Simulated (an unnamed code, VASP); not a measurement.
# Li2CO3 (Zabuyelite) in two plane-wave programs

Wanted: the spread between two codes on one cell, functional and k mesh. The cell is taken from a series of runs on this material, whose earlier steps may have relaxed, scaled, displaced or heated it; both programs get it as it stands.

Main program and level: unnamed code; plane waves, with VASP 6.6.1 beside it; PBE.

### 1. The structure

It takes space group C2/c (No. 15, monoclinic). The conventional cell has a = 8.359 Å, b = 4.973 Å, c = 6.197 Å, α = 90.00°, β = 114.83°, γ = 90.00°. Li has 4 O at 1.89 to 2.03 Å nearest. Nearest to C lie 3 O at 1.27 to 1.29 Å. Nearest to O lie 1 C at 1.27 Å and 2 Li at 1.89 Å. Nearest to O lie 1 C at 1.29 Å and 3 Li at 1.95 to 2.03 Å. Farther neighbours and most contacts between anions are not listed.

### 2. VASP: single point, PBE

With cell and atoms fixed, the geometry can't cause a difference; cores, projectors, grids and the points listed under the comparison can.

Lines of VASP's logs that name or quote its potential files are left out.

Contents of INCAR:

```
PREC = Accurate ; ENCUT = 520
EDIFF = 1E-7 ; ISMEAR = -1
SIGMA = 0.1 ; LREAL = F
LASPH = T ; NELM = 80
ALGO = Normal ; ISIF = 2
LWAVE = F ; LCHARG = F
GGA = PE ; NBANDS = 40
```

Contents of POSCAR:

```
Li2CO3
1.0
    4.1796500000     -2.4862500000      0.0000000000
    4.1796500000      2.4862500000      0.0000000000
   -2.6024996655      0.0000000000      5.6245890286
Li C O
4 2 6
Direct
    0.7481000000      0.6449000000      0.8344000000
    0.3551000000      0.2519000000      0.6656000000
    0.2519000000      0.3551000000      0.1656000000
    0.6449000000      0.7481000000      0.3344000000
    0.9343000000      0.0657000000      0.2500000000
    0.0657000000      0.9343000000      0.7500000000
    0.6787000000      0.3213000000      0.2500000000
    0.3213000000      0.6787000000      0.7500000000
    0.2094000000      0.0824000000      0.3127000000
    0.9176000000      0.7906000000      0.1873000000
    0.7906000000      0.9176000000      0.6873000000
    0.0824000000      0.2094000000      0.8127000000
```

Contents of KPOINTS:

```
regular mesh
0
Gamma
  6 6 4
```

The projector-augmented-wave data sets are Li_sv, C and O (PBE family, release 64).

Run with:

```console
$ mpirun -np 1 vasp_std > vasp.out
```

Numbers of over 12 decimals in the logs are rounded to 6 here.

The program printed:

```text
[banner, memory and clock lines left out]
POSCAR found type information on POSCAR LiC O
 POSCAR found :  3 types and      12 ions
 LDA part: xc-table for (Slater+PW92), standard interpolation
 POSCAR, INCAR and KPOINTS ok, starting setup
 FFT: planning ... GRIDC
 FFT: planning ... GRID_SOFT
 FFT: planning ... GRID
 WAVECAR not read
 entering main loop
N       E                     dE             d eps       ncg     rms          rms(c)
DAV:   1     0.432951010801E+03    0.43295E+03   -0.28618E+04  3768   0.147E+03
DAV:   2    -0.430651958722E+02   -0.47602E+03   -0.45539E+03  4344   0.377E+02
DAV:   3    -0.825283749871E+02   -0.39463E+02   -0.39260E+02  5512   0.102E+02
DAV:   4    -0.859981300655E+02   -0.34698E+01   -0.34493E+01  6336   0.245E+01
DAV:   5    -0.862131518589E+02   -0.21502E+00   -0.21501E+00  5312   0.459E+00    0.179E+01
DAV:   6    -0.787524658081E+02    0.74607E+01   -0.25181E+01  4232   0.246E+01    0.643E+00
DAV:   7    -0.787318148833E+02    0.20651E-01   -0.16891E+00  4944   0.580E+00    0.378E+00
DAV:   8    -0.787266290949E+02    0.51858E-02   -0.49306E-01  4528   0.356E+00    0.953E-01
DAV:   9    -0.787252820067E+02    0.13471E-02   -0.81612E-02  5064   0.139E+00    0.320E-01
DAV:  10    -0.787290345031E+02   -0.37525E-02   -0.94953E-03  4728   0.483E-01    0.114E-01
DAV:  11    -0.787298438073E+02   -0.80930E-03   -0.73491E-04  5056   0.159E-01    0.393E-02
DAV:  12    -0.787299695041E+02   -0.12570E-03   -0.14699E-04  4848   0.763E-02    0.119E-02
DAV:  13    -0.787299801585E+02   -0.10654E-04   -0.23389E-05  5024   0.258E-02    0.677E-03
DAV:  14    -0.787299842207E+02   -0.40622E-05   -0.66388E-06  4568   0.155E-02    0.311E-03
DAV:  15    -0.787299842906E+02   -0.69889E-07   -0.97493E-07  5136   0.668E-03
   1 F= -.78729984E+02 E0= -.78729984E+02  d E =-.508685E-10
```

Parts of OUTCAR (step 2):

```text
 ion  position               nearest neighbor table
   1  0.748  0.645  0.834-   8 1.89  12 1.95  11 1.98  10 2.03
   2  0.355  0.252  0.666-   8 1.89  11 1.95  12 1.98   9 2.03
   3  0.252  0.355  0.166-   7 1.89  10 1.95   9 1.98  12 2.03
   4  0.645  0.748  0.334-   7 1.89   9 1.95  10 1.98  11 2.03
   5  0.934  0.066  0.250-   7 1.27   9 1.29  10 1.29
   6  0.066  0.934  0.750-   8 1.27  11 1.29  12 1.29
   7  0.679  0.321  0.250-   5 1.27   4 1.89   3 1.89
   8  0.321  0.679  0.750-   6 1.27   2 1.89   1 1.89
   9  0.209  0.082  0.313-   5 1.29   4 1.95   3 1.98   2 2.03
  10  0.918  0.791  0.187-   5 1.29   3 1.95   4 1.98   1 2.03
  11  0.791  0.918  0.687-   6 1.29   2 1.95   1 1.98   4 2.03
  12  0.082  0.209  0.813-   6 1.29   1 1.95   2 1.98   3 2.03

----------------------------------------------------------------------------------------

  volume of cell :     116.8976

  direct lattice vectors                    reciprocal lattice vectors
     4.179650000 -2.486250000  0.000000000     0.119627242 -0.201106083  0.055351574
     4.179650000  2.486250000  0.000000000     0.119627242  0.201106083  0.055351574
    -2.602499665  0.000000000  5.624589029     0.000000000  0.000000000  0.177790767

[...]
3     -42.0809      2.00000
      4     -42.0807      2.00000
      5     -21.1526      2.00000
      6     -21.0334      2.00000
      7     -17.9407      2.00000
      8     -17.8554      2.00000
      9     -17.8232      2.00000
     10     -17.8190      2.00000
     11      -7.0721      2.00000
     12      -6.9902      2.00000
     13      -5.5884      2.00000
     14      -5.4818      2.00000
     15      -5.4648      2.00000
     16      -5.3782      2.00000
     17      -5.2004      2.00000
     18      -4.4208      2.00000
     19      -1.6598      2.00000
     20      -1.2741      2.00000
     21      -1.2525      2.00000
     22      -0.9752      2.00000
     23      -0.8979      2.00000
     24      -0.7373      2.00000
     25      -0.7307      2.00000
     26      -0.6446      2.00000
     27       0.3213      2.00000
     28       0.3475      2.00000
     29       6.1478      0.00000
     30       6.6397      0.00000
     31       7.4105      0.00000
     32       9.1272      0.00000
     33      10.6933      0.00000
     34      10.7300      0.00000
     35      11.5580      0.00000
     36      11.8180      0.00000
     37      11.9300      0.00000
     38      12.3558      0.00000
     39      12.6336      0.00000
     40      13.8046      0.00000

 k-point    21 :       0.3333    0.1667    0.2500
  band No.  band energies     occupation
      1     -42.1032      2.00000
      2     -42.0969      2.00000
      3     -42.0829      2.00000
      4     -42.0808      2.00000
      5     -21.1369      2.00000
      6     -21.0323      2.00000
      7     -17.9697      2.00000
      8     -17.8656      2.00000
      9     -17.8368      2.00000
     10     -17.8211      2.00000
     11      -7.0872      2.00000
     12      -6.8342      2.00000
     13      -5.5696      2.00000
     14      -5.4912      2.00000
     15      -5.4296      2.00000
     16      -5.1931      2.00000
     17      -5.1220      2.00000
     18      -4.4552      2.00000
     19      -1.6756      2.00000
     20      -1.6410      2.00000
     21      -1.3756      2.00000
     22      -1.0710      2.00000
     23      -1.0334      2.00000
     24      -0.8897      2.00000
     25      -0.6193      2.00000
     26      -0.5515      2.00000
     27       0.3213      2.00000
     28       0.4779      2.00000
     29       6.3322      0.00000
     30       6.5853      0.00000
     31       7.7145      0.00000
     32       9.0506      0.00000
     33      10.3327      0.00000
     34      10.5753      0.00000
     35      11.0654      0.00000
     36      11.4688      0.00000
     37      12.2738      0.00000
     38      12.3504      0.00000
     39      12.9141      0.00000
     40      13.9912      0.00000

 k-point    22 :       0.5000    0.1667    0.2500
  band No.  band energies     occupation
      1     -42.0993      2.00000
      2     -42.0978      2.00000
      3     -42.0854      2.00000
      4     -42.0814      2.00000
      5     -21.1300      2.00000
      6     -21.0242      2.00000
      7     -17.9756      2.00000
      8     -17.8870      2.00000
      9     -17.8561      2.00000
     10     -17.8267      2.00000
     11      -7.0319      2.00000
     12      -6.7611      2.00000
     13      -5.5691      2.00000
     14      -5.4894      2.00000
     15      -5.3086      2.00000
     16      -5.0779      2.00000
     17      -4.9970      2.00000
     18      -4.4560      2.00000
     19      -1.8809      2.00000
     20      -1.6799      2.00000
     21      -1.5588      2.00000
     22      -1.3550      2.00000
     23      -1.1527      2.00000
     24      -0.9073      2.00000
     25      -0.6331      2.00000
     26      -0.4675      2.00000
     27       0.3166      2.00000
     28       0.5826      2.00000
     29       6.5070      0.00000
     30       6.6705      0.00000
     31       8.0608      0.00000
     32       9.0648      0.00000
     33       9.7586      0.00000
     34      10.4991      0.00000
     35      10.5977      0.00000
     36      11.0977      0.00000
     37      12.3438      0.00000
     38      12.4448      0.00000
     39      13.3145      0.00000
     40      13.9293      0.00000

 k-point    23 :      -0.3333    0.1667    0.2500
  band No.  band energies     occupation
      1     -42.1009      2.00000
      2     -42.0952      2.00000
      3     -42.0866      2.00000
      4     -42.0811      2.00000
      5     -21.1391      2.00000
      6     -21.0168      2.00000
      7     -17.9511      2.00000
      8     -17.8906      2.00000
      9     -17.8712      2.00000
     10     -17.8295      2.00000
     11      -6.9928      2.00000
     12      -6.8170      2.00000
     13      -5.6587      2.00000
     14      -5.4673      2.00000
     15      -5.2061      2.00000
     16      -5.0551      2.00000
     17      -5.0069      2.00000
     18      -4.4182      2.00000
     19      -1.9090      2.00000
     20      -1.6815      2.00000
     21      -1.5592      2.00000
     22      -1.3896      2.00000
     23      -1.1529      2.00000
     24      -0.8287      2.00000
     25      -0.7088      2.00000
     26      -0.5287      2.00000
     27       0.2970      2.00000
     28       0.5860      2.00000
     29       6.5428      0.00000
     30       6.7989      0.00000
     31       8.0155      0.00000
     32       9.1870      0.00000
     33       9.8167      0.00000
     34       9.9835      0.00000
     35      10.7759      0.00000
     36      11.1011      0.00000
     37      12.1112      0.00000
     38      12.6033      0.00000
     39      13.2093      0.00000
     40      14.0857      0.00000

 [... further k-points ...]

------------------------ aborting loop because EDIFF is reached ----------------------------------------

  FORCE on cell =-STRESS in cart. coord.  units (eV):
  Direction    XX          YY          ZZ          XY          YZ          ZX
  --------------------------------------------------------------------------------------
  augment   110.01825   109.99142   111.18109     0.00000     0.00000    -0.42767
  -------------------------------------------------------------------------------------
  Total        5.1135186      5.4100011      1.3316920      0.0000000      0.0000000      1.4977943
  in kB       70.0849748     74.1485113     18.2519336      0.0000000      0.0000000     20.5285020
  external PRESSURE =      54.1618066 kB  Pullay stress =       0.0000000 kB

 VOLUME and BASIS-vectors are now :
 -----------------------------------------------------------------------------
  energy-cutoff  :      520.00
  volume of cell :      116.90
      direct lattice vectors                 reciprocal lattice vectors
     4.179650000 -2.486250000  0.000000000     0.119627242 -0.201106083  0.055351574
     4.179650000  2.486250000  0.000000000     0.119627242  0.201106083  0.055351574
    -2.602499665  0.000000000  5.624589029     0.000000000  0.000000000  0.177790767

 POSITION                                       TOTAL-FORCE (eV/Angst)
 -----------------------------------------------------------------------------------
      3.65073     -0.25658      4.69316         0.024782     -0.032241      0.020910
      0.80482     -0.25658      3.74373        -0.024782     -0.032241     -0.020910
      2.10607      0.25658      0.93143        -0.024782      0.032241     -0.020910
      4.95198      0.25658      1.88086         0.024782      0.032241      0.020910
      3.52903     -2.15956      1.40615        -0.000000      0.160640      0.000000
      2.22778      2.15956      4.21844        -0.000000     -0.160640      0.000000
      3.52903     -0.88859      1.40615        -0.000000      1.086301      0.000000
      2.22778      0.88859      4.21844        -0.000000     -1.086301      0.000000
      0.40582     -0.31575      1.75881         1.014196     -0.641514      0.337184
      6.65223     -0.31575      1.05349        -1.014196     -0.641514     -0.337184
      5.35098      0.31575      3.86578        -1.014196      0.641514     -0.337184
     -0.89543      0.31575      4.57110         1.014196      0.641514      0.337184
 -----------------------------------------------------------------------------------
    total drift:                                0.000000      0.000000     -0.000000

  FREE ENERGIE OF THE ION-ELECTRON SYSTEM (eV)
  ---------------------------------------------------
  free  energy   TOTEN  =       -78.7299842906 eV

  energy  without entropy=      -78.7299842905  energy(sigma->0) =      -78.72998429

[... 1 further part left out ...]
```

The run ends at a pressure of 5.42 GPa, with forces up to 1.2 eV/Å.

[end of part 1 of 2]

[Lines on the potential files, build, host, timing and source positions are cut from VASP's logs without a mark.]

[Logs are printed without paths, hosts, clocks, repeated set-up lines and the standing remarks that a program may print on its own settings, such as how far it seeks lower states.]

[Hosts, paths, dates, database ids (printed as entryN), source tags and the programs' standing remarks are cut or masked in the printed files.]

[VASP runs that did not converge can be left out without a line of their own.]
